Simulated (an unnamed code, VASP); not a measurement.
## MgSe in two plane-wave programs

Aim: how closely do two programs agree when they are given the same cell, functional and k mesh? The cell is taken from a series of VASP runs on this material, whose earlier steps may have relaxed, scaled or displaced it; both programs get it as it stands.

Method: plane waves, with VASP 6.6.1 beside it; relaxation of cell and atoms at r2SCAN, in the unnamed code.

### 1. The structure

The structure is cubic, space group Fm-3m (No. 225). The conventional cell has a = 5.464 Å, b = 5.464 Å, c = 5.464 Å, α = 90.00°, β = 90.00°, γ = 90.00°. Se has 6 Mg at 2.73 Å nearest. Mg has 6 Se at 2.73 Å nearest. Farther neighbours and most contacts between anions are not listed.

Structure file:

```cif
data_structure
_symmetry_space_group_name_H-M 'Fm-3m'
_symmetry_Int_Tables_number 225
_cell_length_a 5.4637
_cell_length_b 5.4637
_cell_length_c 5.4637
_cell_angle_alpha 90.000
_cell_angle_beta 90.000
_cell_angle_gamma 90.000
_cell_volume 163.10
loop_
_atom_site_label
_atom_site_type_symbol
_atom_site_symmetry_multiplicity
_atom_site_Wyckoff_symbol
_atom_site_fract_x
_atom_site_fract_y
_atom_site_fract_z
_atom_site_occupancy
Se1 Se 4 b 0.50000 0.00000 0.00000 1
Mg1 Mg 4 a 0.00000 0.00000 0.00000 1
```

### 2. The unnamed code: relaxation of cell and atoms, r2SCAN

The unnamed code runs on its default PAW (the set named soft_2) files.

The relaxed volume is the usual yardstick between codes: its relative difference is about their pressure difference at one cell divided by the bulk modulus.

The input, input.yaml:

```yaml
crystal:
  lattice:
    - [0.0, 2.7318508979, 2.7318508979]
    - [2.7318508979, 0.0, 2.7318508979]
    - [2.7318508979, 2.7318508979, 0.0]
  atoms:
    - { symbol: Se, position: [0.5, 0.5, 0.5] }
    - { symbol: Mg, position: [0.0, 0.0, 0.0] }
hamiltonian:
  xc: r2scan
  pseudopotentials: { kind: paw }
kpoints:
  mp_grid: { grid: [8, 8, 8] }
scf:
  occupations: { method: gaussian, width: 0.03 }
relax:
  f_tol: 0.01
  max_steps: 60
  cell: { stress_tol: 0.05 }
output:
  forces: true
  stress: true
```

The run is started by

```
$ dft run input.yaml --threads 4 --pin off --max-ram 9216MiB --backend cpu --events-out ev --progress --plain --runs-dir out
```

Numbers of over 12 decimals in the logs are rounded to 6 here.

Output:

```text
Engine: dft, aarch64-unknown-linux-gnu
Pseudopotentials: kind: paw
Pseudopotential: Se, paw, valence charge 16, recommended cutoff 500 eV (meta_gga), Se.paw
Pseudopotential: Mg, paw, valence charge 10, recommended cutoff 500 eV (meta_gga), Mg.paw
Functional definition: r2SCAN
  parameter k0 = 0.174
  parameter k1 = 0.065
  parameter a1 = 4.9479
  exchange = r2scan_x(k0 = k0, k1 = k1, a1 = a1)
  correlation = r2scan_c
Crystal: 2 atoms, lattice volume = 40.776 Å³
Basis set: ecut = 500 eV, 1037 PW (Γ), exchange–correlation on 120×120×120 points (64 copies of the dense FFT grid, shifted against one another)
Bands: 17, of which v1, the nominal top of the filled ones, is band 13 counted from 1 (12 counted from 0)
Symmetry: 48 space group operations
Space group: Fm-3m (ITA 225), of the structure as read, at distance tolerance 3.4e-5 Å
k-points: 29 of 512
Non-local potential: Se, projectors of the file, l = 0: 2, l = 1: 2, l = 2: 3, l = 3: 1
Non-local potential: Mg, projectors of the file, l = 0: 3, l = 1: 2, l = 2: 1
PAW form: soft (Blöchl's): semilocal exchange-correlation on the pseudo side does not see the compensation charge
PAW frozen core: Se, regenerated for the run's functional (the file was generated under x = pbe(κ = 0.804, μ = 0.219515), c = pbe(β = 0.066725))
PAW frozen core: Mg, regenerated for the run's functional (the file was generated under x = pbe(κ = 0.804, μ = 0.219515), c = pbe(β = 0.066725))
PAW one-centre angular grid: Se, 590 points (default); XC on 160 Gauss nodes
PAW one-centre angular grid: Mg, 302 points (default); XC on 224 Gauss nodes
Initial density: superposition of atomic densities (neutral atoms: chi_scale 0, normalization atom), corrected by the library's trained network
Initial wavefunctions: pseudopotential atomic-orbital guess
Functional: x = r2scan, c = r2scan; τ floored in thin density (d = 2e-4 eV/Å³)
SCF iter   1: F=—  HF=-7407.415761 eV  |F-HF|=—  |Δ(HF+E_count)|=         —  Δρ=6.56e-3  dr2=1.24e-2  dr2_τ=7.40e-3  ethr=1.77e-3  ⟨swp⟩=6.1  Hψ=2422  notcnv=0
preconditioner: auto → none  [insulator: Δε(μ)=2.471 eV  Ē_g=12.115 eV  σ=0.030 eV  W_gap=1.00  n_scr=14 (ndim 8)  ℏωp=16.4 eV  f_vac=0.000  D(μ)=0.00/eV (n_scr^D=0)  ε∞_Penn≈2.8]
SCF iter   2: F=—  HF=-7407.455196 eV  |F-HF|=—  |Δ(HF+E_count)|=   3.94e-2  Δρ=2.39e-3  dr2=1.69e-3  dr2_τ=8.26e-5  ethr=4.77e-5  ⟨swp⟩=2.3  Hψ=1227  notcnv=0
SCF iter   3: F=—  HF=-7407.455575 eV  |F-HF|=—  |Δ(HF+E_count)|=   3.79e-4  Δρ=6.13e-4  dr2=1.04e-4  dr2_τ=4.26e-6  ethr=6.52e-6  ⟨swp⟩=3.0  Hψ=986  notcnv=0
SCF iter   4: F=—  HF=-7407.455608 eV  |F-HF|=—  |Δ(HF+E_count)|=   3.32e-5  Δρ=1.32e-4  dr2=4.42e-6  dr2_τ=1.25e-7  ethr=3.99e-7  ⟨swp⟩=2.0  Hψ=589  notcnv=0
SCF iter   5: F=—  HF=-7407.455609 eV  |F-HF|=—  |Δ(HF+E_count)|=   6.62e-7  Δρ=2.32e-5  dr2=3.77e-7  dr2_τ=1.77e-8  ethr=1.70e-8  ⟨swp⟩=2.0  Hψ=591  notcnv=0
SCF iter   6: F=-7407.455609 eV  HF=-7407.455609 eV  |F-HF|=1.01e-8  |Δ(HF+E_count)|=   8.91e-8  Δρ=5.73e-6  dr2=9.92e-9  dr2_τ=5.46e-10  ethr=3.85e-10  ⟨swp⟩=4.0  Hψ=1616  notcnv=0
SCF 1 converged in 6 iterations: F = -7407.455609 eV  dr2 = 9.92e-9
  greatest PAW one-centre occupation: 1.000 electrons in one spin orbital (limit 2), on the Mg atom at site 1 (counted from 0), in its partial waves of l = 0
relax step   1: F+E_penalty+E_count = -7407.45560884 eV  Δ(F+E_penalty+E_count) = +0.000e0 eV  max|allowed force component| = 1.374e-29 eV/Å  Δτ_max = 0.0000 Å  P = +0.311 GPa  Ω = 40.776 Å³  (6 SCF iters, dr2 threshold 1.00e-7 eV, accepted)
[...]
relax step   2: F+E_penalty+E_count = -7407.45575242 eV  Δ(F+E_penalty+E_count) = -1.436e-4 eV  max|allowed force component| = 7.149e-30 eV/Å  Δτ_max = 0.0000 Å  P = -0.090 GPa  Ω = 41.021 Å³  energy of the carried Pulay correction = -2.361e-5 eV  (4 SCF iters, dr2 threshold 2.00e-7 eV, accepted)
[...]
relax step   3: F+E_penalty+E_count = -7407.45577359 eV  Δ(F+E_penalty+E_count) = -2.117e-5 eV  max|allowed force component| = 1.775e-29 eV/Å  Δτ_max = 0.0000 Å  P = -0.001 GPa  Ω = 40.966 Å³  energy of the carried Pulay correction = -1.828e-5 eV  (4 SCF iters, dr2 threshold 2.04e-8 eV, accepted)
[...]
relax step   4: F+E_penalty+E_count = -7407.45578882 eV  Δ(F+E_penalty+E_count) = -1.523e-5 eV  max|allowed force component| = 3.182e-29 eV/Å  Δτ_max = 0.0000 Å  P = -0.001 GPa  Ω = 40.966 Å³  stress off target by 8.18e-4 GPa  SCF on the basis re-selected at this cell (its energy is not comparable with the rows above)  (4 SCF iters)
basis re-selected at this cell: Δ(F+E_penalty+E_count) = -1.523e-5 eV, ΔP = -0.000 GPa vs the last step (what re-selecting the basis moved, of the pressure what is left beyond the Pulay correction that the steps carried, after the strain that the cell walked since its last selection, with what the two solves' SCF thresholds leave and, on support functions, any second-order correction that the steps lacked; it is no m [...]
SCF converged after 4 iterations
Free energy (F): -7407.455789 eV
Harris-Foulkes:  -7407.455789 eV  (|F-HF|=3.64e-12)
Internal energy: -7407.455789 eV  (E = F + TS)
E sigma→0 (E₀):  -7407.455789 eV
Fermi energy:    8.601050 eV
--- Per-component energies (eV) ---
  E_band       = -731.329153
  E_kinetic    = 196.877280
  E_local      = -3842.587271  (includes V_loc(G=0)·N_el)
  E_nonlocal   = -500.839297
  E_hartree    = 1695.617642
  E_xc         = -127.224765
  E_vxc        = -147.340858  (∫ρ·V_xc dr)
  E_paw        = -2221.178313  (= ΣΔE_a)
  E_vpaw       = 163.636355  (= ΣTr[D̂ρ^β])
  E_aug_tail   = -0.000209  (compensation charges beyond the density's cutoff)
  E_vtau       = 7.689538  (kinetic-family band-sum trace: ∫τ·v_τ [+ j·A + Jᵃ·Aᵃ] dr)
  E_ewald      = -2606.329877
  E_core_change = -1.790978  (= ΣΔE_core)
  E_smearing   = -0.000000  (= −TS)
  E_closure    = -0.000000  (closes the sum)
  Σ components = -7407.455789   (vs F -7407.455789, Δ=0.00e0)
--- Forces (eV/Å), atoms counted from 1 ---
  atom   1  Se     0.00000000    -0.00000000    -0.00000000
  atom   2  Mg    -0.00000000     0.00000000     0.00000000
  max |Σ_I F_I| component: 5.42e-29 eV/Å
--- Stress (GPa, compression-positive) ---
       -0.000818      -0.000000      -0.000000
        0.000000      -0.000818      -0.000000
        0.000000      -0.000000      -0.000818
  P = ⅓ Tr σ = -0.0008 GPa (-0.008 kbar)
--- Relaxed structure (3 steps of the walk, 3 accepted, 1 SCFs on fresh bases) ---
  F+E_penalty+E_count = -7407.45578882 eV   max|allowed force component| = 3.182e-29 eV/Å   (the final SCF, on the basis selected at the relaxed cell)
  cell:  # Å, volume = 40.9658 Å³
    - [0, 2.736091, 2.736091]
    - [2.736091, 0, 2.736091]
    - [2.736091, 2.736091, 0]
  atoms:
    - { symbol: Se, position: [0.500000, 0.500000, 0.500000] }
    - { symbol: Mg, position: [0, 0, 0] }
```

Elapsed: 5.3 s, on 4 threads of Arm Neoverse N1, shared host; peak memory 0.43 GiB.

### 3. VASP: relaxation of cell and atoms, r2SCAN

The same cell, functional, mesh and smearing now go to VASP, with its own data sets and cutoff.

Lines of VASP's logs that name or quote its potential files are left out.

The input, INCAR:

```
SYSTEM = MgSe
PREC = Accurate
ENCUT = 450
EDIFF = 1E-06
NELM = 100
ISMEAR = 0
SIGMA = 0.03
LREAL = .FALSE.
ALGO = Normal
METAGGA = R2SCAN
LASPH = .TRUE.
NBANDS = 10
LORBIT = 11
LWAVE = .FALSE.
LCHARG = .FALSE.
KPAR = 4
IBRION = 2
NSW = 50
ISIF = 3
EDIFFG = -0.006
```

The input, POSCAR:

```
MgSe
1.0
    0.0000000000      2.7318508979      2.7318508979
    2.7318508979      0.0000000000      2.7318508979
    2.7318508979      2.7318508979      0.0000000000
Se Mg
1 1
Direct
    0.5000000000      0.5000000000      0.5000000000
    0.0000000000      0.0000000000      0.0000000000
```

The input, KPOINTS:

```
Automatic mesh
0
Gamma
8 8 8
0 0 0
```

PAW data sets: Se and Mg (PBE family, release 64).

The run is started by

```
$ mpirun -np 4 vasp_std
```

Output:

```text
[banner, memory and clock lines left out]
running    4 mpi-ranks, on    1 nodes
 distrk:  each k-point on    1 cores,    4 groups
 distr:  one band on    1 cores,    1 groups

 POSCAR found type information on POSCAR SeMg
 POSCAR found :  2 types and       2 ions
|                                                                             |
|               ----> ADVICE to this user running VASP <----                  |
|                                                                             |
|     You enforced a specific xc type in the INCAR file but a different       |
|     [... a line on the potential file left out ...]
|     I HOPE YOU KNOW WHAT YOU ARE DOING!                                     |
|                                                                             |

 LDA part: xc-table for (None), standard interpolation
 POSCAR, INCAR and KPOINTS ok, starting setup
 FFT: planning ... GRIDC
 FFT: planning ... GRID_SOFT
 FFT: planning ... GRID
 WAVECAR not read
 entering main loop
       N       E                     dE             d eps       ncg     rms          rms(c)
DAV:   1     0.803622636590E+01    0.80362E+01   -0.33061E+03   604   0.587E+02
DAV:   2    -0.213876286139E+02   -0.29424E+02   -0.28171E+02   744   0.964E+01
DAV:   3    -0.227191446813E+02   -0.13315E+01   -0.13280E+01   674   0.236E+01
DAV:   4    -0.227267160481E+02   -0.75714E-02   -0.75708E-02   702   0.210E+00
DAV:   5    -0.227267621740E+02   -0.46126E-04   -0.46126E-04   654   0.159E-01    0.340E+00
DAV:   6    -0.213910016862E+02    0.13358E+01   -0.86918E-01   594   0.514E+00    0.247E+00
DAV:   7    -0.213768777662E+02    0.14124E-01   -0.21899E-01   654   0.242E+00    0.102E+00
DAV:   8    -0.213793187412E+02   -0.24410E-02   -0.75506E-03   648   0.650E-01    0.153E-01
DAV:   9    -0.213792590550E+02    0.59686E-04   -0.16321E-03   638   0.205E-01    0.112E-01
DAV:  10    -0.213792486736E+02    0.10381E-04   -0.97279E-05   676   0.589E-02    0.176E-02
DAV:  11    -0.213792481540E+02    0.51965E-06   -0.65006E-06   652   0.172E-02
   1 F= -.21379248E+02 E0= -.21379248E+02  d E =-.213792E+02
 curvature:   0.00 expect dE= 0.000E+00 dE for cont linesearch  0.000E+00
 trial: gam= 0.00000 g(F)=  0.410E-60 g(S)=  0.286E-06 ort = 0.000E+00 (trialstep = 0.100E+01)
 search vector abs. value=  0.286E-06
 reached required accuracy - stopping structural energy minimisation
```

From OUTCAR (step 3):

```text
ion  position               nearest neighbor table
   1  0.500  0.500  0.500-   2 2.73   2 2.73   2 2.73   2 2.73   2 2.73   2 2.73
   2  0.000  0.000  0.000-   1 2.73   1 2.73   1 2.73   1 2.73   1 2.73   1 2.73

  LATTYP: Found a face centered cubic cell.
 ALAT       =     5.4637017958

 Subroutine GETGRP returns: Found 48 space group operations
 (whereof 48 operations were pure point group operations)

The static configuration has the point symmetry O_h .

 Found     29 irreducible k-points:

   k-points           NKPTS =     29   k-points in BZ     NKDIM =     29   number of bands    NBANDS=     10

   dimension x,y,z NGX =    28 NGY =   28 NGZ =   28
   dimension x,y,z NGXF=    56 NGYF=   56 NGZF=   56

   ENCUT  =  450.0 eV  33.07 Ry    5.75 a.u.   6.68  6.68  6.68*2*pi/ulx,y,z

   NELECT =       8.0000    total number of electrons

 k-points in reciprocal lattice and weights: Automatic mesh
   0.00000000  0.00000000  0.00000000       0.002
   0.12500000  0.00000000  0.00000000       0.016
   0.25000000  0.00000000  0.00000000       0.016
   0.37500000  0.00000000  0.00000000       0.016
   0.50000000  0.00000000  0.00000000       0.008
   0.12500000  0.12500000  0.00000000       0.012
   0.25000000  0.12500000  0.00000000       0.047
   0.37500000  0.12500000  0.00000000       0.047
   0.50000000  0.12500000  0.00000000       0.047
[...]
-0.37500000  0.50000000  0.12500000       0.023
  -0.25000000  0.50000000  0.25000000       0.012

 average (electrostatic) potential at core
       1 -58.0868       2 -41.5561

 E-fermi :   3.0410

 k-point     1 :       0.0000    0.0000    0.0000
  band No.  band energies     occupation
      1     -10.4375      2.00000
      2       2.9102      2.00000
      3       2.9102      2.00000
      4       2.9102      2.00000
      5       6.3558      0.00000
      6      10.9386      0.00000
      7      10.9386      0.00000
      8      10.9386      0.00000
      9      13.4677      0.00000
    ...

 k-point     2 :       0.1250    0.0000    0.0000
  band No.  band energies     occupation
      1     -10.3015      2.00000
      2       1.7677      2.00000
      3       2.8069      2.00000
      4       2.8069      2.00000
      5       7.2495      0.00000
      6      10.6615      0.00000
      7      11.1735      0.00000
      8      11.1735      0.00000
      9      12.5432      0.00000
    ...

 k-point     3 :       0.2500    0.0000    0.0000
  band No.  band energies     occupation
      1      -9.9375      2.00000
      2      -0.0438      2.00000
      3       2.5820      2.00000
      4       2.5820      2.00000
      5       7.7687      0.00000
      6      10.6068      0.00000
      7      10.6068      0.00000
      8      11.4454      0.00000
      9      13.1944      0.00000
    ...

  Total        0.0019866      0.0019866      0.0019866      0.0000000      0.0000000     -0.0000000
  in kB        0.0780599      0.0780599      0.0780599      0.0000000      0.0000000     -0.0000000
  external PRESSURE =       0.0780599 kB  Pullay stress =       0.0000000 kB

  energy-cutoff  :      450.00
  volume of cell :       40.78
      direct lattice vectors                 reciprocal lattice vectors
     0.000000000  2.731850898  2.731850898    -0.183026094  0.183026094  0.183026094
     2.731850898  0.000000000  2.731850898     0.183026094 -0.183026094  0.183026094
     2.731850898  2.731850898  0.000000000     0.183026094  0.183026094 -0.183026094

 POSITION                                       TOTAL-FORCE (eV/Angst)
 -----------------------------------------------------------------------------------
      2.73185      2.73185      2.73185         0.000000      0.000000      0.000000
      0.00000      0.00000      0.00000        -0.000000     -0.000000     -0.000000
 -----------------------------------------------------------------------------------
    total drift:                                0.000000      0.000000      0.000000

  FREE ENERGIE OF THE ION-ELECTRON SYSTEM (eV)
  ---------------------------------------------------
  free  energy   TOTEN  =       -21.3792481540 eV

  energy  without entropy=      -21.3792481540  energy(sigma->0) =      -21.37924815

 reached required accuracy - stopping structural energy minimisation

 total charge
# of ion       s       p       d       tot
------------------------------------------
    1        1.426   2.571   0.011   4.008
    2        0.127   0.115   0.031   0.273
--------------------------------------------------
tot          1.553   2.686   0.042   4.281

[... 3 further parts left out ...]
```

### 4. Differences

Known differences besides the potentials themselves: VASP keeps PBE cores, the unnamed code makes them for the functional; both relaxations stop at a tolerance, which leaves soft axes loose, and VASP keeps its plane-wave basis; the data sets hold 26 valence electrons in the unnamed code (default PAW (the set named soft_2) files) and 8 in VASP; the cutoff is 500 eV in the unnamed code and 450 eV in VASP; the unnamed code adds a Pulay correction to the stress that steers its cell, VASP none. Total energies have different zeros and are not compared.

The two programs side by side:

| quantity | unnamed code | VASP | difference |
| --- | --- | --- | --- |
| volume (Å³) | 40.97 | 40.78 | +0.47 % |
| edge a after relaxation, in the typed setting (Å) | 3.869 | 3.863 | +0.16 % |

The walks stopped with 0.00 GPa left in the unnamed code and 0.01 GPa in VASP; each walk ends within a tolerance, so the volume difference is uncertain by about these residues over the bulk modulus, most in soft cells.

### 5. Results

| Quantity | Value |
| --- | --- |
| difference in volume (relaxation of cell and atoms, r2SCAN) | 0.47 % |

**Reading.** The difference in volume is 0.47 % (relaxation of cell and atoms, r2SCAN), within the 1.2 % picked in this series as the mark of a large difference, as far as the stopping tolerances let one tell. Such differences can come from data sets, numerical settings and the points named under the comparisons, not from the functional's error against experiment.

[Lines on the potential files, build, host, timing and source positions are cut from VASP's logs without a mark.]

[Logs are printed without paths, hosts, clocks, repeated set-up lines and the standing remarks that a program may print on its own settings, such as how far it seeks lower states.]

[Hosts, paths, dates, database ids (printed as entryN), source tags and the programs' standing remarks are cut or masked in the printed files.]
